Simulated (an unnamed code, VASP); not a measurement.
# Al2CoO4 in two plane-wave programs, part 2 of 2

One calculation is typed for both programs; each brings its own data sets and cutoff. How far apart do they land?

VASP 6.6.1 and the unnamed code.

So far: The structure; VASP: single point, PBE, DFT+U.

In doubt: warnings of the run leave room for a lower electronic state, so energies may not be the lowest and differences between runs may mislead.

### 3. The unnamed code: single point, PBE, DFT+U

Level of this step: the unnamed code beside VASP: Kohn-Sham DFT, plane waves, PBE, DFT+U (unnamed code).

The unnamed code runs on its default PAW (the set named soft_2) files.

The same cell, functional, mesh and smearing now go to the unnamed code, which takes its cutoff from its data sets.

Input file input.yaml:

```yaml
crystal:
  lattice:
    - [0.0, 4.0402036295, 4.0402036295]
    - [4.0402036295, 0.0, 4.0402036295]
    - [4.0402036295, 4.0402036295, 0.0]
  atoms:
    - { symbol: Al, position: [0.625, 0.125, 0.625] }
    - { symbol: Al, position: [0.125, 0.625, 0.625] }
    - { symbol: Al, position: [0.625, 0.625, 0.125] }
    - { symbol: Al, position: [0.625, 0.625, 0.625] }
    - { symbol: Co, position: [0.0, 0.0, 0.0], spin: 3.0 }
    - { symbol: Co, position: [0.25, 0.25, 0.25], spin: 3.0 }
    - { symbol: O, position: [0.38947184, 0.83158449, 0.38947184] }
    - { symbol: O, position: [0.86052816, 0.86052816, 0.86052816] }
    - { symbol: O, position: [0.38947184, 0.38947184, 0.83158449] }
    - { symbol: O, position: [0.83158449, 0.38947184, 0.38947184] }
    - { symbol: O, position: [0.41841551, 0.86052816, 0.86052816] }
    - { symbol: O, position: [0.86052816, 0.86052816, 0.41841551] }
    - { symbol: O, position: [0.38947184, 0.38947184, 0.38947184] }
    - { symbol: O, position: [0.86052816, 0.41841551, 0.86052816] }
hamiltonian:
  xc: pbe
  pseudopotentials: { kind: paw }
  hubbard: { sites: [{ species: Co, l: d, u_eff: 3.5 }] }
magnetization:
  spin_polarized: true
kpoints:
  mp_grid: { grid: [6, 6, 6] }
scf:
  occupations: { method: fermi_dirac, width: 0.02 }
  n_extra_bands: 12
output:
  forces: true
  stress: true
  eigenvalues: true
```

Run with:

```bash
$ dft run input.yaml --threads 4 --pin off --max-ram 9216MiB --backend cpu --events-out ev --progress --plain --runs-dir out
```

Numbers of over 12 decimals in the logs are rounded to 6 here.

Output:

```text
Warning: the band count 59 (scf.n_extra_bands) hosts the net moment |M| = 6.0000 μB (N_el = 94) but caps the reachable moment at 2·n_bands − N_el = 24.0000 μB, below the 64 bands that the automatic rule leaves for it — a moment growing past the seed, or the majority channel's smearing tail, pins there with fewer empty majority states than that count leaves; raise or omit scf.n_extra_bands unless the cap is intended
Al: projections on atomic orbitals take those of the free atom [Ne] 3s2 3p1, of charge +0.00 (hamiltonian.pseudopotentials.projection_atoms); the dataset's partial waves leave at most 3.3e-8 of an orbital's norm unspanned inside its sphere
Co: projections on atomic orbitals take those of the free atom [Ne] 3s2 3p6 3d7 4s2, of charge +0.00 (hamiltonian.pseudopotentials.projection_atoms); the dataset's partial waves leave at most 1.4e-6 of an orbital's norm unspanned inside its sphere
O: projections on atomic orbitals take those of the free atom [He] 2s2 2p4, of charge +0.00 (hamiltonian.pseudopotentials.projection_atoms); the dataset's partial waves leave at most 1.9e-8 of an orbital's norm unspanned inside its sphere
scf.n_extra_bands = 12 over 47 filled bands (N_el = 94.0): the run solves 59 bands
Engine: dft, aarch64-unknown-linux-gnu
Pseudopotentials: kind: paw
Pseudopotential: Al, paw, valence charge 3, recommended cutoff 420 eV (normal), Al.paw
Pseudopotential: Co, paw, valence charge 17, recommended cutoff 420 eV (normal), Co.paw
Pseudopotential: O, paw, valence charge 6, recommended cutoff 420 eV (normal), O.paw
Functional definition: PBE
  parameter kappa = 0.804
  parameter beta = 0.066725
  exchange = pbe_x(kappa = kappa, mu = beta*pi^2/3)
  correlation = pbe_c(beta = beta)
Crystal: 14 atoms, lattice volume = 131.898 Å³
Basis set: ecut = 420 eV, 2637 PW (Γ), exchange–correlation on 80×80×80 points (8 copies of the dense FFT grid, shifted against one another)
Bands: 59, of which v1, the nominal top of the filled ones, is band 47 counted from 1 (46 counted from 0)
Symmetry: 48 space group operations
Space group: Fd-3m (ITA 227), of the structure as read, at distance tolerance 5.1e-5 Å
Magnetic group: BNS 227.128 (UNI 1630), of the structure as read, at distance tolerance 5.1e-5 Å
k-points: 16 of 216
Non-local potential: Al, projectors of the file, l = 0: 2, l = 1: 2, l = 2: 1
Non-local potential: Co, projectors of the file, l = 0: 3, l = 1: 2, l = 2: 3, l = 3: 1
Non-local potential: O, projectors of the file, l = 0: 2, l = 1: 2, l = 2: 1
PAW form: soft (Blöchl's): semilocal exchange-correlation on the pseudo side does not see the compensation charge
PAW one-centre angular grid: Al, 110 points (default); XC on 64 Gauss nodes
PAW one-centre angular grid: Co, 590 points (default); XC on 64 Gauss nodes
PAW one-centre angular grid: O, 110 points (default); XC on 64 Gauss nodes
Initial density: superposition of atomic densities (chi_scale 0.1, normalization cell, long waves kept (reshape's long-wave potential 0.23 eV rms))
Starting moments: Σ|m| = 6 μB on 2 of 14 sites
Initial wavefunctions: pseudopotential atomic-orbital guess
Functional: x = pbe(κ = 0.804, μ = 0.219515), c = pbe(β = 0.066725)
SCF iter   1: F=—  HF=-16969.845349 eV  |F-HF|=—  |Δ(HF+E_count)|=         —  Δρ=3.46e-1 (↑7.91e-2 ↓3.46e-1)  dr2=2.05e2  dr2_m=2.24e1  M=2.491 μB ∫|m|=2.497 μB  β_m=0.30  ethr=3.10e-3  ⟨swp⟩=8.7  Hψ=7891  notcnv=0  defer=1
preconditioner: auto → Kerker (q_TF=auto, 2.579 Å⁻¹)  [metal: Δε(μ)=0.016 eV  Ē_g=13.966 eV  σ=0.020 eV  W_gap=0.20  n_scr=26 (ndim 8)  ℏωp=28.6 eV  f_vac=0.000  D(μ)=10.18/eV (n_scr^D=112)]
spin=Collinear: Kerker preconditioning applied to the charge; magnetization (m = ρ↑ − ρ↓) channel mixes plain (no charge-response kernel on spin).
SCF iter   2: F=—  HF=-16952.931227 eV  |F-HF|=—  |Δ(HF+E_count)|=    1.69e1  Δρ=9.47e-2 (↑5.18e-2 ↓9.47e-2)  dr2=1.25e1  dr2_m=1.90e0  M=6.000 μB ∫|m|=6.014 μB  β_m=1.00  ethr=3.10e-3  ⟨swp⟩=4.0  Hψ=4751  notcnv=0  defer=148
preconditioner: auto → Resta (q_TF=auto, 2.579 Å⁻¹)  ε∞=5.2  [insulator: Δε(μ)=0.218 eV  Ē_g=13.862 eV  σ=0.020 eV  W_gap=0.99  n_scr=26 (ndim 8)  ℏωp=28.6 eV  f_vac=0.000  D(μ)=0.05/eV (n_scr^D=0)  ε∞_Penn≈5.2]
spin=Collinear: Resta preconditioning applied to the charge; magnetization (m = ρ↑ − ρ↓) channel mixes plain (no charge-response kernel on spin).
SCF iter   3: F=—  HF=-16951.361241 eV  |F-HF|=—  |Δ(HF+E_count)|=    1.57e0  Δρ=3.59e-2 (↑3.46e-2 ↓3.59e-2)  dr2=4.03e0  dr2_m=7.80e-3  M=6.000 μB ∫|m|=6.036 μB  β_m=1.00  ethr=3.10e-3  ⟨swp⟩=2.7  Hψ=3967  notcnv=0  defer=160
SCF iter   4: F=—  HF=-16951.966109 eV  |F-HF|=—  |Δ(HF+E_count)|=   6.05e-1  Δρ=1.65e-2 (↑1.65e-2 ↓1.58e-2)  dr2=8.14e-1  dr2_m=3.39e-3  M=6.000 μB ∫|m|=6.030 μB  β_m=0.30  ethr=3.10e-3  ⟨swp⟩=2.9  Hψ=3968  notcnv=0  defer=196
Mixer restart at iter 4: flushing history
spin-set hold released at iteration 4 (site moments contracting): the magnetisation degrees of freedom join the quasi-Newton model from the next iteration; the mixer history was flushed
[...]
Symmetry: 8 space group operations
k-points: 36 of 216
Initial density: read from a saved state, or passed on in memory by an earlier SCF of this step, an earlier step, the calling program or the single point that the run made first
Starting moments: Σ|m| = 6 μB on 2 of 14 sites; this step starts from the density that it was given
Initial wavefunctions: those read from a saved state, or passed on in memory by an earlier step or the calling program
iter 1 solved again at ethr=1.00e-12 eV; its pass at ethr=1.06e-6 eV (dr2=6.50e-10 eV) is discarded
SCF iter   1: F=—  HF=-16953.404101 eV  |F-HF|=—  |Δ(HF+E_count)|=         —  Δρ=5.82e-7 (↑5.82e-7 ↓3.67e-7)  dr2=6.51e-10  dr2_m=5.39e-11  M=6.000 μB ∫|m|=6.028 μB  ethr=1.00e-12  ⟨swp⟩=1.0  Hψ=17657  notcnv=0
preconditioner: auto → Resta (q_TF=auto, 2.579 Å⁻¹)  ε∞=5.2  [insulator: Δε(μ)=3.526 eV  Ē_g=13.978 eV  σ=0.020 eV  W_gap=1.00  n_scr=26 (ndim 8)  ℏωp=28.6 eV  f_vac=0.000  D(μ)=0.00/eV (n_scr^D=0)  ε∞_Penn≈5.2]
spin=Collinear: Resta preconditioning applied to the charge; magnetization (m = ρ↑ − ρ↓) channel mixes plain (no charge-response kernel on spin).
SCF iter   2: F=—  HF=-16953.397621 eV  |F-HF|=—  |Δ(HF+E_count)|=   6.48e-3  Δρ=6.38e-4 (↑2.09e-4 ↓6.38e-4)  dr2=3.67e-4  dr2_m=7.41e-5  M=6.000 μB ∫|m|=6.028 μB  ethr=1.06e-6  ⟨swp⟩=1.0  Hψ=15302  notcnv=0
SCF iter   3: F=—  HF=-16953.404060 eV  |F-HF|=—  |Δ(HF+E_count)|=   6.44e-3  Δρ=2.11e-4 (↑2.11e-4 ↓1.63e-4)  dr2=1.07e-4  dr2_m=3.16e-6  M=6.000 μB ∫|m|=6.028 μB  ethr=1.06e-6  ⟨swp⟩=1.0  Hψ=10029  notcnv=0
SCF iter   4: F=—  HF=-16953.404100 eV  |F-HF|=—  |Δ(HF+E_count)|=   3.99e-5  Δρ=2.18e-5 (↑1.80e-5 ↓2.18e-5)  dr2=9.48e-7  dr2_m=6.20e-8  M=6.000 μB ∫|m|=6.028 μB  ethr=1.59e-7  ⟨swp⟩=1.0  Hψ=8787  notcnv=0
an SCF along what the orbitals of the run's state read of its open shells (or to have them read: on a GPU, or by another smearing), with 40 of the crystal's symmetry operations given up (36 k-points in place of 16), reached no lower state that the run goes on to. This is no proof of a minimum
WARN: an SCF from antiferromagnetic starting moments (0.00, 0.00, 0.00, 0.00, -3.00, 3.00, 0.00, 0.00, 0.00, 0.00, 0.00, 0.00, 0.00, 0.00 Bohr magnetons, atom by atom) was not made, by what the run has read of turns of its moments that order reads lower: the deck asks for what bars it, or types moments that do (magnetization.spin_polarized, in the input reference, names some of the keys), or the run goes by scf.lower_state_search: light, the default, which as a rule tries one only behind a close that has lost an order of both signs, or on which an open d or half-filled 4f shell of a PAW file has lost a moment that was set nearer to Hund's than to what is left; [rest of the remark cut]
SCF converged after 13 iterations
an eigenvalue changed by more than its tolerance at an iteration that met the thresholds in force, so the SCF went on 1 time: the last check found none over its tolerance
Magnetization: 6.0000 μB (50.0000 up, 44.0000 down)
Absolute magnetization: 6.0236 μB (∫|ρ↑−ρ↓|, with the PAW one-centre terms)
Spin contamination: 0.0085 ħ² per cell (⟨S²⟩ above its minimum at these occupations)
Per-site moments (μB) at R_I (Å): [(0.0030346, 0.788013), (0.0030346, 0.788013), (0.0030346, 0.788013), (0.0030346, 0.788013), (2.446485, 0.805201), (2.446485, 0.805201), (0.047350, 0.788013), (0.047350, 0.788013), (0.047350, 0.788013), (0.047350, 0.788013), (0.047350, 0.788013), (0.047350, 0.788013), (0.047350, 0.788013), (0.047350, 0.788013)]
Free energy (F): -16953.404101 eV
Harris-Foulkes:  -16953.404101 eV  (|F-HF|=2.11e-10)
Internal energy: -16953.404101 eV  (E = F + TS)
E sigma→0 (E₀):  -16953.404101 eV
Fermi energy:    10.545273 eV
--- Per-component energies (eV) ---
  E_band       = -715.233313
  E_kinetic    = 2422.798902
  E_local      = -10666.069841  (includes V_loc(G=0)·N_el)
  E_nonlocal   = 1352.231146
  E_hartree    = 4387.914540
  E_xc         = -1072.034277
  E_vxc        = -1286.066686  (∫ρ·V_xc dr)
  E_hubbard    = 1.104040  (on-site DFT+U / exact-exchange correction)
  E_vhub       = -23.254262  (the Hubbard potential's part of the band-sum identity)
  E_paw        = -6176.208364  (= ΣΔE_a)
  E_vpaw       = -1290.724312  (= ΣTr[D̂ρ^β])
  E_aug_tail   = 0.020502  (compensation charges beyond the density's cutoff)
  E_ewald      = -7203.160751
  E_smearing   = -0.000000  (= −TS)
  E_closure    = 0.000000  (closes the sum)
  Σ components = -16953.404101   (vs F -16953.404101, Δ=0.00e0)
--- Forces (eV/Å), atoms counted from 1 ---
  atom   1  Al     0.00000000    -0.00000000     0.00000000
  atom   2  Al     0.00000000    -0.00000000     0.00000000
  atom   3  Al     0.00000000    -0.00000000     0.00000000
  atom   4  Al     0.00000000     0.00000000    -0.00000000
  atom   5  Co     0.00000000    -0.00000000     0.00000000
  atom   6  Co     0.00000000    -0.00000000     0.00000000
  atom   7  O      0.04733362    -0.04733362     0.04733362
  atom   8  O      0.04733362     0.04733362     0.04733362
  atom   9  O      0.04733362     0.04733362    -0.04733362
  atom  10  O     -0.04733362     0.04733362     0.04733362
  atom  11  O      0.04733362    -0.04733362    -0.04733362
  atom  12  O     -0.04733362    -0.04733362     0.04733362
  atom  13  O     -0.04733362    -0.04733362    -0.04733362
  atom  14  O     -0.04733362     0.04733362    -0.04733362
  max |Σ_I F_I| component: 2.78e-17 eV/Å
--- Stress (GPa, compression-positive) ---
        8.598232       0.000000      -0.000000
        0.000000       8.598232       0.000000
        0.000000      -0.000000       8.598232
  P = ⅓ Tr σ = 8.5982 GPa (85.982 kbar)
--- Band table (eV; the first three rows and the last of 32) ---
  k-point 0 ↑: bands = [... 43 lower, 7.4143, 8.2716, 8.2716, 8.2716, 8.7786, 8.7786, 8.7786, 12.7238, ... 8 higher]
  k-point 1 ↑: bands = [... 43 lower, 7.4945, 8.0569, 8.2730, 8.2730, 8.2981, 8.7306, 8.7306, 13.1810, ... 8 higher]
  k-point 2 ↑: bands = [... 43 lower, 7.4586, 7.6221, 7.6221, 8.2929, 8.2929, 8.5869, 8.5869, 14.1437, ... 8 higher]
  k-point 15 ↓: bands = [... 43 lower, 8.6929, 12.4413, 12.4413, 12.6390, 12.6390, 12.9958, 12.9958, 16.4853, ... 8 higher]
Occupation matrices written to <dir>
```

Run time: 38 s. Hardware: 4 threads of Arm Neoverse V1, shared host; peak memory 1.8 GiB.

The run ends at a pressure of 8.60 GPa, with forces up to 0.082 eV/Å.

### 4. Side by side

Known differences besides the PAW data sets themselves: U acts on the PAW sphere in VASP and on atomic orbitals in the unnamed code, so only states and trends compare; the data sets hold 94 valence electrons in the unnamed code (default PAW (the set named soft_2) files) and 78 in VASP; the cutoff is 420 eV in the unnamed code and 480 eV in VASP (PREC = Normal); site moments are counted in spheres of each program's own size. Total energies have different zeros and are not compared.

Both answers:

```tsv
quantity	unnamed code	VASP	difference
pressure (GPa)	8.60	7.52	+1.08
gap on the k mesh (eV)	3.526	3.341	+0.186
total moment (μB)	6.00	6.00	0.00
moment on Co6 (μB)	2.45	2.71	-0.26
moment on Co5 (μB)	2.45	2.71	-0.26
```

Forces on 10 of the 14 atoms, picked by the larger force of the two programs (eV/Å; atoms numbered as in POSCAR):

```tsv
atom	unnamed code x, y, z	VASP x, y, z
Co5	0.000, 0.000, 0.000	0.000, 0.000, 0.000
Co6	0.000, 0.000, 0.000	0.000, 0.000, 0.000
O7	0.047, -0.047, 0.047	0.114, -0.114, 0.114
O8	0.047, 0.047, 0.047	0.114, 0.114, 0.114
O9	0.047, 0.047, -0.047	0.114, 0.114, -0.114
O10	-0.047, 0.047, 0.047	-0.114, 0.114, 0.114
O11	0.047, -0.047, -0.047	0.114, -0.114, -0.114
O12	-0.047, -0.047, 0.047	-0.114, -0.114, 0.114
O13	-0.047, -0.047, -0.047	-0.114, -0.114, -0.114
O14	-0.047, 0.047, -0.047	-0.114, 0.114, -0.114
```

The forces differ by 50 meV/Å r.m.s., which is 58.5 % of the r.m.s. force of 0.09 eV/Å (both taken over all components). The unnamed code's pressure holds a Pulay correction of 0.80 GPa; VASP's holds none.

### 5. Results

| Item | Value |
| --- | --- |
| difference in moment on Co6 (single point, PBE, DFT+U) | -0.26 μB |

In words: The difference in moment on Co6 is -0.26 μB (single point, PBE, DFT+U). How closely two codes agree says nothing of how well the functional describes the real material.

[Lines on the potential files, build, host, timing and source positions are cut from VASP's logs without a mark.]

[Logs are printed without paths, hosts, clocks, repeated set-up lines and the standing remarks that a program may print on its own settings, such as how far it seeks lower states.]

[Hosts, paths, dates, database ids (printed as entryN), source tags and the programs' standing remarks are cut or masked in the printed files.]
